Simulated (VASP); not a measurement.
# Nb2AlC (P6_3/mmc) in VASP: single point with PBEsol

Aim: the single point of Nb2AlC with PBEsol.

All numbers are computed with VASP 6.6.1; they aren't measurements. Logs are shortened: lines on timing, memory, paths and dates and some standing lists are left out, and cuts for length are marked.

## (1) The cell of the first run

The structure is hexagonal, space group P6_3/mmc (No. 194). Conventional cell: a = 3.123 Å, b = 3.123 Å, c = 13.938 Å, α = 90.00°, β = 90.00°, γ = 120.00°. Within 3.8 Å of Al (site symmetry -6m2) lie 6 Nb at 2.87 Å and 6 Al at 3.12 Å. Nb (site symmetry 3m) has 3 C at 2.19 Å and 3 Al at 2.87 Å within 2.9 Å. Within 2.9 Å of C (site symmetry -3m) lie 6 Nb at 2.19 Å.

## (2) Single point, PBEsol

The input, INCAR:

```
PREC = Accurate
ENCUT = 520
EDIFF = 1E-6
ISMEAR = 0
SIGMA = 0.05
LREAL = False
LASPH = True
NELM = 100
ALGO = Normal
ISIF = 2
LWAVE = False
LCHARG = True
GGA = PS
LELF = True
LVHAR = True
NBANDS = 43
```

The input, KPOINTS:

```
Automatic mesh
0
Gamma
  12 12 4
```

The input, POSCAR:

```
Nb2AlC
1.0
    3.1225695162      0.0000000000      0.0000000000
   -1.5612847581      2.7042245261      0.0000000000
    0.0000000000      0.0000000000     13.9380655300
Al Nb C
2 4 2
Direct
    0.3333333300      0.6666666700      0.7500000000
    0.6666666700      0.3333333300      0.2500000000
    0.3333333300      0.6666666700      0.0897486000
    0.6666666700      0.3333333300      0.5897486000
    0.6666666700      0.3333333300      0.9102514000
    0.3333333300      0.6666666700      0.4102514000
    0.0000000000      0.0000000000      0.0000000000
    0.0000000000      0.0000000000      0.5000000000
```

Potentials or basis: VASP PAW PBE potentials, release 64 (Al, Nb_sv, C).

Run with:

```
$ cat potpaw_PBE.64/Al/POTCAR potpaw_PBE.64/Nb_sv/POTCAR potpaw_PBE.64/C/POTCAR > POTCAR
$ mpirun -np 1 vasp_std > vasp.out
```

OUTCAR:

```text
PREC = Accurate
   ENCUT = 520
   EDIFF = 1E-6
   ISMEAR = 0
   LREAL = False
   LASPH = True
   NELM = 100
   ISIF = 2
   GGA = PS

 ion  position               nearest neighbor table
   1  0.333  0.667  0.750-   4 2.87   5 2.87   4 2.87   5 2.87   4 2.87   5 2.87
   2  0.667  0.333  0.250-   3 2.87   6 2.87   3 2.87   6 2.87   3 2.87   6 2.87
   3  0.333  0.667  0.090-   7 2.19   7 2.19   7 2.19   2 2.87   2 2.87   2 2.87
   4  0.667  0.333  0.590-   8 2.19   8 2.19   8 2.19   1 2.87   1 2.87   1 2.87
   5  0.667  0.333  0.910-   7 2.19   7 2.19   7 2.19   1 2.87   1 2.87   1 2.87
   6  0.333  0.667  0.410-   8 2.19   8 2.19   8 2.19   2 2.87   2 2.87   2 2.87
   7  0.000  0.000  0.000-   3 2.19   5 2.19   3 2.19   5 2.19   5 2.19   3 2.19
   8  0.000  0.000  0.500-   4 2.19   6 2.19   6 2.19   4 2.19   4 2.19   6 2.19

  LATTYP: Found a hexagonal cell.
 ALAT       =     3.1225695162
 C/A-ratio  =     4.4636525969

  Lattice vectors:

 A1 = (   3.1225695162,   0.0000000000,   0.0000000000)
 A2 = (  -1.5612847581,   2.7042245261,   0.0000000000)
 A3 = (   0.0000000000,   0.0000000000,  13.9380655300)

Analysis of symmetry for initial positions (statically):
=====================================================================
 Subroutine PRICEL returns:
 Original cell was already a primitive cell.

 Routine SETGRP: Setting up the symmetry group for a
 hexagonal supercell.

 Subroutine GETGRP returns: Found 24 space group operations
 (whereof 12 operations were pure point group operations)
 out of a pool of 24 trial point group operations.

The static configuration has the point symmetry D_3d.
 The point group associated with its full space group is D_6h.

Analysis of symmetry for dynamics (positions and initial velocities):
=====================================================================
 Subroutine PRICEL returns:
 Original cell was already a primitive cell.

 Routine SETGRP: Setting up the symmetry group for a
 hexagonal supercell.

 Subroutine GETGRP returns: Found 24 space group operations
 (whereof 12 operations were pure point group operations)
 out of a pool of 24 trial point group operations.

The dynamic configuration has the point symmetry D_3d.
 The point group associated with its full space group is D_6h.

 Subroutine INISYM returns: Found 24 space group operations
 (whereof 12 operations are pure point group operations),
 and found     1 'primitive' translations

[... 111 lines left out ...]
   NFREE  =      0    steps in history (QN), initial steepest desc. (CG)
   ISIF   =      2    stress and relaxation
   ISYM   =      2    0-nonsym 1-usesym 2-fastsym
   POTIM  = 0.5000    time-step for ionic-motion
   TEBEG  =    0.0;   TEEND  =   0.0 temperature during run
   PSTRESS=    0.0 pullay stress
   NELECT =      66.0000    total number of electrons
   NUPDOWN=      -1.0000    fix difference up-down
   EMIN   =  10.00;   EMAX   =-10.00  energy-range for DOS
   EFERMI =   0.00;   METHOD = LEGACY
   ISMEAR =     0;   SIGMA  =   0.05  broadening in eV -4-tet -1-fermi 0-gaus
   EFERMI_NEDOS =   21; number of points for ismear=-14 and -15
   IALGO  =     38    algorithm
   IMIX   =      4    mixing-type and parameters
     AMIX     =   0.40;   BMIX     =  1.00
     AMIX_MAG =   1.60;   BMIX_MAG =  1.00
  volume/ion in A,a.u.               =      14.71        99.28
  Fermi-wavevector in a.u.,A,eV,Ry     =   1.350010  2.551149 24.796989  1.822527
  Thomas-Fermi vector in A             =   2.477550
   LORBIT       =      0    0 simple, 1 ext, 2 COOP (PROOUT), +10 PAW based schemes
   GGA     = PS    functional components
   LHFCALC =     F    Hartree Fock is set to
   AEXX    =    0.0000 exact exchange contribution
   IVDW    =     0    specifies the selected vdW correction
   LEPSILON=     F    determine dielectric tensor
   LRPA    =     F    only Hartree local field effects (RPA)
 non-spin polarized calculation
 Gauss-broadening in eV      SIGMA  =   0.05
  energy-cutoff  :      520.00
  volume of cell :      117.69
 maximum number of plane-waves:      3204
 NGX is ok and might be reduce to    24
   NGX = 11   NGY = 11   NGZ = 51

 number of electron      66.0000000 magnetization

 Free energy of the ion-electron system (eV)
  ---------------------------------------------------
  ext. energy  EPLUGINS =         0.00000000
  ---------------------------------------------------
  free energy    TOTEN  =       -75.91227185 eV

  energy without entropy =      -75.90880481  energy(sigma->0) =      -75.91053833

 E-fermi :  10.1274     XC(G=0): -11.9772

 val. band max:       10.1178513901   @ k =   0.0833   0.0833   0.0000
 cond. band min:      10.1300989969   @ k =   0.0833   0.0833   0.2500
 fundamental gap:      0.0122476068
 Fermi energy:        10.1273848912

 k-point     1 :       0.0000    0.0000    0.0000
  band No.  band energies     occupation
      1     -44.9159      2.00000
      2     -44.9158      2.00000
      3     -44.8417      2.00000
      4     -44.8415      2.00000
      5     -21.3750      2.00000
      6     -21.3679      2.00000
[... 1093 lines left out ...]
     42      12.6516      0.00000
     43      13.6078      0.00000

 [... further k-points ...]

------------------------ aborting loop because EDIFF is reached ----------------------------------------

  FORCE on cell =-STRESS in cart. coord.  units (eV):
  Direction    XX          YY          ZZ          XY          YZ          ZX
  --------------------------------------------------------------------------------------
  -------------------------------------------------------------------------------------
  Total       -4.7750590     -4.7750590     -4.4690176      0.0000000     -0.0000000      0.0000000
  in kB      -65.0027838    -65.0027838    -60.8366493      0.0000000     -0.0000000      0.0000000
  external PRESSURE =     -63.6140723 kB  Pullay stress =       0.0000000 kB

 VOLUME and BASIS-vectors are now :
 -----------------------------------------------------------------------------
  energy-cutoff  :      520.00
  volume of cell :      117.69
      direct lattice vectors                 reciprocal lattice vectors
     3.122569516  0.000000000  0.000000000     0.320249075  0.184895890  0.000000000
    -1.561284758  2.704224526  0.000000000     0.000000000  0.369791780  0.000000000
     0.000000000  0.000000000 13.938065530     0.000000000  0.000000000  0.071745968

 POSITION                                       TOTAL-FORCE (eV/Angst)
 -----------------------------------------------------------------------------------
     -0.00000      1.80282     10.45355         0.000000      0.000000      0.000000
      1.56128      0.90141      3.48452         0.000000      0.000000      0.000000
     -0.00000      1.80282      1.25092        -0.000000      0.000000     -0.546143
      1.56128      0.90141      8.21995         0.000000      0.000000     -0.546143
      1.56128      0.90141     12.68714         0.000000      0.000000      0.546143
     -0.00000      1.80282      5.71811        -0.000000     -0.000000      0.546143
      0.00000      0.00000      0.00000         0.000000      0.000000      0.000000
      0.00000      0.00000      6.96903         0.000000      0.000000      0.000000
 -----------------------------------------------------------------------------------
    total drift:                               -0.000023      0.000013     -0.000001

  FREE ENERGIE OF THE ION-ELECTRON SYSTEM (eV)
  ---------------------------------------------------
  free  energy   TOTEN  =       -75.9122718496 eV

  energy  without entropy=      -75.9088048085  energy(sigma->0) =      -75.91053833
```

Wall time 4.7 min (1 thread of Intel Xeon 6975P-C, shared host); peak memory 0.39 GiB.

Results:

| Item | Value |
| --- | --- |
| Free energy | -75.9123 eV |
| Pressure | -6.4 GPa |
| Largest force | 0.546 eV/Å |
| Band gap on the k mesh | zero (band 33 reaches 11.61 eV, above the bottom of band 34 at 9.22 eV) |

Forces in eV/Å, atoms in the order of the input:
```
Al   0.000  0.000  0.000
Al   0.000  0.000  0.000
Nb   0.000  0.000 -0.546
Nb   0.000  0.000 -0.546
Nb   0.000  0.000  0.546
Nb   0.000  0.000  0.546
C    0.000  0.000  0.000
C    0.000  0.000  0.000
```

Levels at points of the mesh, in eV from the Fermi level:
```tsv
k point	band 31	band 32	band 33	band 34	band 35	band 36
(0.00, 0.00, 0.00)	-0.33	-0.33	-0.30	-0.30	1.01	1.01
(0.50, 0.00, 0.00)	-1.40	-1.30	1.07	1.41	1.65	1.72
(0.00, 0.00, 0.50)	-0.32	-0.32	-0.32	-0.32	1.06	1.06
(0.50, 0.00, 0.50)	-1.35	-1.35	1.49	1.49	1.61	1.61
```

Caveat: the PAW data sets were made with another functional, which shifts forces and pressure a little.
